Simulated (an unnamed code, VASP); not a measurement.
## KMgH3: VASP beside the unnamed code

Aim: how closely do two programs agree when they are given the same cell, functional and k mesh? The cell is taken from a series of runs on this material, whose earlier steps may have relaxed, scaled, displaced or heated it; both programs get it as it stands.

Main program and level: unnamed code; plane waves, with VASP 6.6.1 beside it; LDA.

## Step 1: Starting point

The structure is cubic, space group Pm-3m (No. 221). Conventional cell: a = 4.025 Å, b = 4.025 Å, c = 4.025 Å, α = 90.00°, β = 90.00°, γ = 90.00°. Nearest to K lie 12 H at 2.85 Å. Mg has 6 H at 2.01 Å nearest. Nearest to H lie 2 Mg at 2.01 Å and 8 H at 2.85 Å and 4 K at 2.85 Å. Farther neighbours are not listed.

## Step 2: unnamed code: relaxation of cell and atoms, LDA

Unnamed-code runs on norm-conserving files, of PseudoDojo where its log says so.

The relaxed volume is the usual yardstick between codes: in a stiff, nearly cubic crystal its relative difference is about their pressure difference at one cell divided by the bulk modulus.

File input.yaml:

```yaml
crystal:
  lattice:
    - [4.025, 0.0, 0.0]
    - [0.0, 4.025, 0.0]
    - [0.0, 0.0, 4.025]
  atoms:
    - { symbol: K, position: [0.0, 0.0, 0.0] }
    - { symbol: Mg, position: [0.5, 0.5, 0.5] }
    - { symbol: H, position: [0.0, 0.5, 0.5] }
    - { symbol: H, position: [0.5, 0.0, 0.5] }
    - { symbol: H, position: [0.5, 0.5, 0.0] }
kpoints:
  mp_grid: { grid: [6, 6, 6] }
hamiltonian:
  xc: lda
  pseudopotentials: { kind: nc, accuracy: standard }
scf:
  occupations: { method: gaussian, width: 0.02 }
output:
  forces: true
  stress: true
  eigenvalues: true
  write_density: true
  write_potential: true
  elf: true
  volumetric_format: npy
relax:
  adjacent_minimum: "off"
  f_tol: 0.005
  max_steps: 80
  cell: { stress_tol: 0.05 }
```

The run is started by

```sh
$ dft run input.yaml --threads 4 --pin off --max-ram 7168MiB --backend cpu --events-out ev --progress --plain --runs-dir out
```

Numbers of over 12 decimals in the logs are rounded to 6 here.

Output:

```text
Engine: dft, aarch64-unknown-linux-gnu
Pseudopotentials: kind: nc
Pseudopotential: K, nc, valence charge 9, recommended cutoff 979.609905 eV (normal), K.nc.paw (PseudoDojo's, or run here from an input of PseudoDojo's; its table is named by hamiltonian.pseudopotentials.accuracy)
Pseudopotential: Mg, nc, valence charge 10, recommended cutoff 1142.878222 eV (normal), Mg.nc.paw (PseudoDojo's, or run here from an input of PseudoDojo's; its table is named by hamiltonian.pseudopotentials.accuracy)
Pseudopotential: H, nc, valence charge 1, recommended cutoff 1006.821291 eV (normal), H.nc.paw (PseudoDojo's, or run here from an input of PseudoDojo's; its table is named by hamiltonian.pseudopotentials.accuracy)
Functional definition: SPW92
  exchange = slater_x
  correlation = pw_c
Crystal: 5 atoms, lattice volume = 65.208 Å³
Basis set: ecut = 1142.878222 eV, 5743 PW (Γ)
Bands: 16, of which v1, the nominal top of the filled ones, is band 11 counted from 1 (10 counted from 0)
Symmetry: 48 space group operations
Space group: Pm-3m (ITA 221), of the structure as read, at distance tolerance 4.0e-5 Å
k-points: 20 of 216
Non-local potential: K, projectors of the file, l = 0: 2, l = 1: 2, l = 2: 2
Non-local potential: Mg, projectors of the file, l = 0: 2, l = 1: 2
Non-local potential: H, projectors of the file, l = 0: 2, l = 1: 1
Initial density: superposition of atomic densities (chi_scale 0.1, normalization cell, long waves kept (reshape's long-wave potential 0.00 eV rms))
Initial wavefunctions: pseudopotential atomic-orbital guess
Functional: x = slater, c = lda
SCF iter   1: F=—  HF=-2476.632252 eV  |F-HF|=—  |Δ(HF+E_count)|=         —  Δρ=6.30e-2  dr2=2.42e0  ethr=3.10e-3  ⟨swp⟩=8.0  Hψ=2254  notcnv=0
preconditioner: auto → Resta (q_TF=auto, 2.276 Å⁻¹)  ε∞=2.4  [insulator: Δε(μ)=3.321 eV  Ē_g=13.588 eV  σ=0.020 eV  W_gap=1.00  n_scr=18 (ndim 8)  ℏωp=15.9 eV  f_vac=0.000  D(μ)=0.00/eV (n_scr^D=0)  ε∞_Penn≈2.4]
SCF iter   2: F=—  HF=-2475.860152 eV  |F-HF|=—  |Δ(HF+E_count)|=   7.72e-1  Δρ=2.52e-2  dr2=4.74e-1  ethr=3.10e-3  ⟨swp⟩=3.0  Hψ=659  notcnv=0  defer=20
SCF iter   3: F=—  HF=-2475.680458 eV  |F-HF|=—  |Δ(HF+E_count)|=   1.80e-1  Δρ=4.03e-3  dr2=4.28e-3  ethr=2.16e-3  ⟨swp⟩=3.0  Hψ=464  notcnv=0  defer=20
SCF iter   4: F=—  HF=-2475.682104 eV  |F-HF|=—  |Δ(HF+E_count)|=   1.65e-3  Δρ=6.72e-4  dr2=1.07e-4  ethr=1.95e-5  ⟨swp⟩=3.1  Hψ=695  notcnv=0  defer=20
SCF iter   5: F=—  HF=-2475.682091 eV  |F-HF|=—  |Δ(HF+E_count)|=   1.28e-5  Δρ=8.65e-5  dr2=1.43e-6  ethr=4.88e-7  ⟨swp⟩=2.0  Hψ=461  notcnv=0  defer=20
SCF iter   6: F=—  HF=-2475.682045 eV  |F-HF|=—  |Δ(HF+E_count)|=   4.65e-5  Δρ=1.39e-5  dr2=7.07e-8  ethr=4.55e-10  ⟨swp⟩=19.4  Hψ=3015  notcnv=0
SCF iter   7: F=-2475.682045 eV  HF=-2475.682045 eV  |F-HF|=5.47e-10  |Δ(HF+E_count)|=   5.54e-8  Δρ=3.64e-6  dr2=3.74e-9  ethr=3.21e-10  ⟨swp⟩=7.8  Hψ=2084  notcnv=0
SCF 1 converged in 7 iterations: F = -2475.682045 eV  dr2 = 3.74e-9
relax step   1: F+E_penalty+E_count = -2475.68204483 eV  Δ(F+E_penalty+E_count) = +0.000e0 eV  max|allowed force component| = 3.767e-28 eV/Å  Δτ_max = 0.0000 Å  P = -2.908 GPa  Ω = 65.208 Å³  (7 SCF iters, dr2 threshold 1.00e-7 eV, accepted)
[...]
relax step   2: F+E_penalty+E_count = -2475.73284450 eV  Δ(F+E_penalty+E_count) = -5.080e-2 eV  max|allowed force component| = 5.392e-29 eV/Å  Δτ_max = 0.0000 Å  P = +0.183 GPa  Ω = 59.713 Å³  energy of the carried Pulay correction = +4.123e-4 eV  (5 SCF iters, dr2 threshold 5.00e-7 eV, accepted)
[...]
relax step   3: F+E_penalty+E_count = -2475.73297253 eV  Δ(F+E_penalty+E_count) = -1.280e-4 eV  max|allowed force component| = 3.769e-28 eV/Å  Δτ_max = 0.0000 Å  P = -0.021 GPa  Ω = 60.013 Å³  energy of the carried Pulay correction = +3.889e-4 eV  (4 SCF iters, dr2 threshold 8.40e-8 eV, accepted)
[...]
relax step   4: F+E_penalty+E_count = -2475.73277236 eV  Δ(F+E_penalty+E_count) = +2.002e-4 eV  max|allowed force component| = 2.149e-28 eV/Å  Δτ_max = 0.0000 Å  P = -0.028 GPa  Ω = 60.013 Å³  stress off target by 2.82e-2 GPa  SCF on the basis re-selected at this cell (its energy is not comparable with the rows above)  (5 SCF iters)
basis re-selected at this cell: Δ(F+E_penalty+E_count) = +2.002e-4 eV, ΔP = -0.008 GPa vs the last step (what re-selecting the basis moved, of the pressure what is left beyond the Pulay correction that the steps carried, after the strain that the cell walked since its last selection, with what the two solves' SCF thresholds leave and, on support functions, any second-order correction that the steps lacked; it is no m [...]
SCF converged after 5 iterations
Free energy (F): -2475.732772 eV
Harris-Foulkes:  -2475.732772 eV  (|F-HF|=4.09e-12)
Internal energy: -2475.732772 eV  (E = F + TS)
E sigma→0 (E₀):  -2475.732772 eV
Fermi energy:    4.786413 eV
--- Per-component energies (eV) ---
  E_band       = -459.474899
  E_kinetic    = 1246.690627
  E_local      = -2410.060575  (includes V_loc(G=0)·N_el)
  E_nonlocal   = -385.519998
  E_hartree    = 781.451300
  E_xc         = -407.925168
  E_vxc        = -473.487588  (∫ρ·V_xc dr)
  E_ewald      = -1300.368959
  E_smearing   = -0.000000  (= −TS)
  E_closure    = 0.000000  (closes the sum)
  Σ components = -2475.732772   (vs F -2475.732772, Δ=0.00e0)
--- Forces (eV/Å), atoms counted from 1 ---
  atom   1  K      0.00000000     0.00000000     0.00000000
  atom   2  Mg     0.00000000    -0.00000000    -0.00000000
  atom   3  H      0.00000000    -0.00000000     0.00000000
  atom   4  H      0.00000000    -0.00000000     0.00000000
  atom   5  H      0.00000000    -0.00000000    -0.00000000
  max |Σ_I F_I| component: 2.72e-28 eV/Å
--- Stress (GPa, compression-positive) ---
       -0.028200       0.000000       0.000000
        0.000000      -0.028200       0.000000
        0.000000       0.000000      -0.028200
  P = ⅓ Tr σ = -0.0282 GPa (-0.282 kbar)
--- Band table (eV; the first three rows and the last of 20) ---
  k-point 0: bands = [... 7 lower, -8.7164, -2.2971, 3.0571, 3.0571, 9.4106, 9.4106, 9.4106, 11.6604, ... 1 higher]
  k-point 1: bands = [... 7 lower, -8.7093, -2.0003, 2.6104, 3.1802, 9.2544, 9.2544, 9.5935, 10.8896, ... 1 higher]
  k-point 2: bands = [... 7 lower, -8.6949, -1.2078, 1.5122, 3.4605, 8.9449, 8.9449, 9.6834, 10.4619, ... 1 higher]
  k-point 19: bands = [... 7 lower, -8.9024, 1.3062, 1.3062, 1.3062, 5.9489, 9.2425, 9.2425, 9.2425, ... 1 higher]
--- Relaxed structure (3 steps of the walk, 3 accepted, 1 SCFs on fresh bases) ---
  F+E_penalty+E_count = -2475.73277236 eV   max|allowed force component| = 2.149e-28 eV/Å   (the final SCF, on the basis selected at the relaxed cell)
  cell:  # Å, volume = 60.0126 Å³
    - [3.915141, 0, 0]
    - [0, 3.915141, 0.0]
    - [0, 0.0, 3.915141]
  atoms:
    - { symbol: K, position: [0, 0, 0] }
    - { symbol: Mg, position: [0.500000, 0.500000, 0.500000] }
    - { symbol: H, position: [0, 0.500000, 0.500000] }
    - { symbol: H, position: [0.500000, 0, 0.500000] }
    - { symbol: H, position: [0.500000, 0.500000, 0] }
```

Elapsed: 18 s, on 4 threads of Arm Neoverse N1, shared host.

In the SCF lines HF is the Harris–Foulkes energy and dr2 the Hartree energy of the density residual, in eV; the loop may stop once dr2 is under the threshold and the program's other checks hold. Hψ counts applications of the Hamiltonian.

## Step 3: VASP: relaxation of cell and atoms, LDA

The same cell, functional (in two slightly different forms), mesh and smearing now go to VASP, with its own data sets.

Lines of VASP's logs that name or quote its potential files are left out.

File INCAR:

```
PREC     = Accurate       # precision mode
ENCUT    = 600            # plane-wave cutoff, eV
EDIFF    = 1E-6           # SCF threshold, eV
ISMEAR   = 0              # smearing method
SIGMA    = 0.02           # smearing width, eV
LREAL    = False          # projectors in reciprocal space
LASPH    = True           # aspherical terms in the spheres
NELM     = 80             # most SCF steps
ALGO     = Normal         # electronic algorithm
ISIF     = 3              # what is computed and relaxed
LWAVE    = False          # write WAVECAR
LCHARG   = False          # write CHGCAR
IBRION   = 2              # ionic algorithm
NSW      = 100            # ionic steps
EDIFFG   = -0.005         # ionic threshold
```

File POSCAR:

```
KMgH3
1.0
    4.0250000000      0.0000000000      0.0000000000
    0.0000000000      4.0250000000      0.0000000000
    0.0000000000      0.0000000000      4.0250000000
K Mg H
1 1 3
Direct
    0.0000000000      0.0000000000      0.0000000000
    0.5000000000      0.5000000000      0.5000000000
    0.0000000000      0.5000000000      0.5000000000
    0.5000000000      0.0000000000      0.5000000000
    0.5000000000      0.5000000000      0.0000000000
```

File KPOINTS:

```
regular mesh
0
Gamma
  6 6 6
```

The projector-augmented-wave data sets are K_sv, Mg and H (LDA family, release 64).

The run is started by

```sh
$ mpirun -np 1 vasp_std > vasp.out
```

Output:

```text
[banner, memory and clock lines left out]
POSCAR found type information on POSCAR K MgH
 POSCAR found :  3 types and       5 ions
 LDA part: xc-table for (Slater(with rela. corr.)+CA(PZ))
 , standard interpolation
 POSCAR, INCAR and KPOINTS ok, starting setup
 FFT: planning ... GRIDC
 FFT: planning ... GRID_SOFT
 FFT: planning ... GRID
 WAVECAR not read
 entering main loop
N       E                     dE             d eps       ncg     rms          rms(c)
DAV:   1     0.704475333379E+02    0.70448E+02   -0.66324E+03   440   0.126E+03
DAV:   2    -0.123258325391E+02   -0.82773E+02   -0.76334E+02   531   0.282E+02
DAV:   3    -0.160792756114E+02   -0.37534E+01   -0.37437E+01   595   0.504E+01
DAV:   4    -0.162137048817E+02   -0.13443E+00   -0.13425E+00   738   0.797E+00
DAV:   5    -0.162144536025E+02   -0.74872E-03   -0.74870E-03   547   0.603E-01    0.616E+00
DAV:   6    -0.153598152334E+02    0.85464E+00   -0.74263E-01   500   0.497E+00    0.382E+00
DAV:   7    -0.150851086707E+02    0.27471E+00   -0.86224E-01   506   0.479E+00    0.161E+00
DAV:   8    -0.150896658938E+02   -0.45572E-02   -0.46905E-02   563   0.209E+00    0.318E-01
DAV:   9    -0.150889928823E+02    0.67301E-03   -0.26376E-03   557   0.430E-01    0.935E-02
DAV:  10    -0.150890376292E+02   -0.44747E-04   -0.21554E-04   626   0.924E-02    0.951E-03
DAV:  11    -0.150890374269E+02    0.20229E-06   -0.60532E-06   562   0.248E-02
   1 F= -.15089037E+02 E0= -.15089037E+02  d E =-.150890E+02
[...]
2 F= -.15127025E+02 E0= -.15127025E+02  d E =-.379874E-01
[...]
3 F= -.15146474E+02 E0= -.15146474E+02  d E =-.574365E-01
       N       E                     dE             d eps       ncg     rms          rms(c)
DAV:   1    -0.151495283727E+02   -0.30543E-02   -0.76183E-02   490   0.338E+00    0.399E-01
DAV:   2    -0.151473928925E+02    0.21355E-02   -0.67839E-03   536   0.964E-01    0.159E-01
DAV:   3    -0.151467710598E+02    0.62183E-03   -0.19642E-03   760   0.428E-01    0.149E-01
DAV:   4    -0.151468016316E+02   -0.30572E-04   -0.86556E-05   692   0.747E-02    0.422E-02
DAV:   5    -0.151467980066E+02    0.36250E-05   -0.11755E-04   675   0.808E-02    0.799E-03
DAV:   6    -0.151467985715E+02   -0.56492E-06   -0.13269E-06   473   0.111E-02
   4 F= -.15146799E+02 E0= -.15146799E+02  d E =-.577611E-01
[... lines that VASP prints between these steps are left out, but for these:]
 ZBRENT: extrapolating
 reached required accuracy - stopping structural energy minimisation
```

Hardware: 1 MPI rank of an x86-64 processor (model not recorded), shared host.

From OUTCAR (step 3):

```text
 ion  position               nearest neighbor table
   1  0.000  0.000  0.000-   2 3.49   2 3.49   2 3.49   2 3.49   2 3.49   2 3.49   2 3.49   2 3.49

   2  0.500  0.500  0.500-   3 2.01   4 2.01   5 2.01   5 2.01   4 2.01   3 2.01   1 3.49   1 3.49
                             1 3.49   1 3.49   1 3.49   1 3.49   1 3.49   1 3.49
   3  0.000  0.500  0.500-   2 2.01   2 2.01
   4  0.500  0.000  0.500-   2 2.01   2 2.01
   5  0.500  0.500  0.000-   2 2.01   2 2.01

----------------------------------------------------------------------------------------

  volume of cell :      65.2075

  direct lattice vectors                    reciprocal lattice vectors
     4.025000000  0.000000000  0.000000000     0.248447205  0.000000000  0.000000000
     0.000000000  4.025000000  0.000000000     0.000000000  0.248447205  0.000000000
     0.000000000  0.000000000  4.025000000     0.000000000  0.000000000  0.248447205

 Following reciprocal coordinates:
            Coordinates               Weight
  0.000000  0.000000  0.000000      1.000000
  0.166667  0.000000  0.000000      6.000000
  0.333333  0.000000  0.000000      6.000000
  0.500000  0.000000  0.000000      3.000000
  0.166667  0.166667  0.000000     12.000000
  0.333333  0.166667  0.000000     24.000000
  0.500000  0.166667  0.000000     12.000000
  0.333333  0.333333  0.000000     12.000000
  0.500000  0.333333  0.000000     12.000000
  0.500000  0.500000  0.000000      3.000000
  0.166667  0.166667  0.166667      8.000000
  0.333333  0.166667  0.166667     24.000000
  0.500000  0.166667  0.166667     12.000000
  0.333333  0.333333  0.166667     24.000000
  0.500000  0.333333  0.166667     24.000000
  0.500000  0.500000  0.166667      6.000000
  0.333333  0.333333  0.333333      8.000000
  0.500000  0.333333  0.333333     12.000000
[...]
7       0.0615      2.00000
      8       5.2390      0.00000
      9       5.2390      0.00000
     10       5.5907      0.00000
     11       7.9139      0.00000

 k-point     5 :       0.1667    0.1667    0.0000
  band No.  band energies     occupation
      1     -28.5532      2.00000
      2     -12.3529      2.00000
      3     -12.3217      2.00000
      4     -12.2406      2.00000
      5      -5.2983      2.00000
      6      -1.0043      2.00000
      7      -0.6489      2.00000
      8       5.0756      0.00000
      9       5.6949      0.00000
     10       6.8179      0.00000
     11       7.2690      0.00000

 k-point     6 :       0.3333    0.1667    0.0000
  band No.  band energies     occupation
      1     -28.5437      2.00000
      2     -12.5087      2.00000
      3     -12.3121      2.00000
      4     -12.2261      2.00000
      5      -4.5598      2.00000
      6      -1.9205      2.00000
      7      -0.5553      2.00000
      8       5.2385      0.00000
      9       5.5648      0.00000
     10       5.7304      0.00000
     11       7.6810      0.00000

 k-point     7 :       0.5000    0.1667    0.0000
  band No.  band energies     occupation
      1     -28.5388      2.00000
      2     -12.5889      2.00000
      3     -12.3013      2.00000
      4     -12.2188      2.00000
      5      -3.8457      2.00000
      6      -2.7796      2.00000
      7      -0.4423      2.00000
      8       5.2619      0.00000
      9       5.4614      0.00000
     10       5.6307      0.00000
     11       7.2322      0.00000

------------------------ aborting loop because EDIFF is reached ----------------------------------------

  FORCE on cell =-STRESS in cart. coord.  units (eV):
  Direction    XX          YY          ZZ          XY          YZ          ZX
  --------------------------------------------------------------------------------------
  augment     8.83061     8.83061     8.83061     0.00000     0.00000     0.00000
  -------------------------------------------------------------------------------------
  Total        0.0073567      0.0073567      0.0073567     -0.0000000      0.0000000      0.0000000
  in kB        0.1974917      0.1974917      0.1974917     -0.0000000      0.0000000      0.0000000
  external PRESSURE =       0.1974917 kB  Pullay stress =       0.0000000 kB

 VOLUME and BASIS-vectors are now :
 -----------------------------------------------------------------------------
  energy-cutoff  :      600.00
  volume of cell :       59.68
      direct lattice vectors                 reciprocal lattice vectors
     3.907934608 -0.000000000  0.000000000     0.255889645 -0.000000000  0.000000000
     0.000000000  3.907934608 -0.000000000     0.000000000  0.255889645 -0.000000000
    -0.000000000  0.000000000  3.907934608    -0.000000000  0.000000000  0.255889645

 POSITION                                       TOTAL-FORCE (eV/Angst)
 -----------------------------------------------------------------------------------
      0.00000      0.00000      0.00000         0.000000      0.000000      0.000000
      1.95397      1.95397      1.95397        -0.000000     -0.000000      0.000000
      0.00000      1.95397      1.95397        -0.000000     -0.000000      0.000000
      1.95397     -0.00000      1.95397         0.000000      0.000000      0.000000
      1.95397      1.95397     -0.00000         0.000000     -0.000000      0.000000
 -----------------------------------------------------------------------------------
    total drift:                                0.000000     -0.000000      0.000000

  FREE ENERGIE OF THE ION-ELECTRON SYSTEM (eV)
  ---------------------------------------------------
  free  energy   TOTEN  =       -15.1467985715 eV

  energy  without entropy=      -15.1467985715  energy(sigma->0) =      -15.14679857

 reached required accuracy - stopping structural energy minimisation

[... 13 further parts left out ...]
```

CONTCAR:

```
KMgH3
   1.00000000000000
     3.9079346084096711   -0.0000000000000000    0.0000000000000000
     0.0000000000000000    3.9079346084096711   -0.0000000000000000
    -0.0000000000000000    0.0000000000000000    3.9079346084096711
  K               Mg              H
     1     1     3
Direct
     0.0000000000000000    0.0000000000000000    0.0000000000000000
     0.5000000000000000    0.5000000000000000    0.5000000000000000
     0.0000000000000000    0.5000000000000000    0.5000000000000000
     0.5000000000000000    0.0000000000000000    0.5000000000000000
     0.5000000000000000    0.5000000000000000    0.0000000000000000
```

After so large a change of volume the plane waves of the start cell no longer fit, so the final stress carries a basis-set error.

## Step 4: Differences

Known differences besides the potentials themselves: the two LDA forms differ slightly; the data sets hold 22 valence electrons in the unnamed code (on norm-conserving files, of PseudoDojo where its log says so) and 14 in VASP; the cutoff is 1142.88 eV in the unnamed code and 600 eV in VASP; VASP's log shows a relativistic correction to its local exchange, the unnamed code's none; the unnamed code adds a Pulay correction to the stress that steers its cell, VASP none. Total energies have different zeros and are not compared.

Both answers:

| quantity | unnamed code | VASP | difference |
| --- | --- | --- | --- |
| volume (Å³) | 60.01 | 59.68 | +0.55 % |
| edge a after relaxation, in the typed setting (Å) | 3.915 | 3.908 | +0.18 % |

## Step 5: Results

```
difference in volume (relaxation of cell and atoms, LDA) : 0.55 %
```

**Reading.** The difference in volume is 0.55 % (relaxation of cell and atoms, LDA), within the 1.2 % picked in this series as the mark of a large difference, as far as the stopping tolerances let one tell. The data sets hold unlike numbers of valence electrons (22 in the unnamed code and 14 in VASP), so part of the differences may come from the potentials. Such differences can come from data sets, numerical settings and the points named under the comparisons, not from the functional's error against experiment.

[Lines on the potential files, build, host, timing and source positions are cut from VASP's logs without a mark.]

[Logs are printed without paths, hosts, clocks, repeated set-up lines and the standing remarks that a program may print on its own settings, such as how far it seeks lower states.]

[Hosts, paths, dates, database ids (printed as entryN), source tags and the programs' standing remarks are cut or masked in the printed files.]

[VASP runs that did not converge can be left out without a line of their own.]
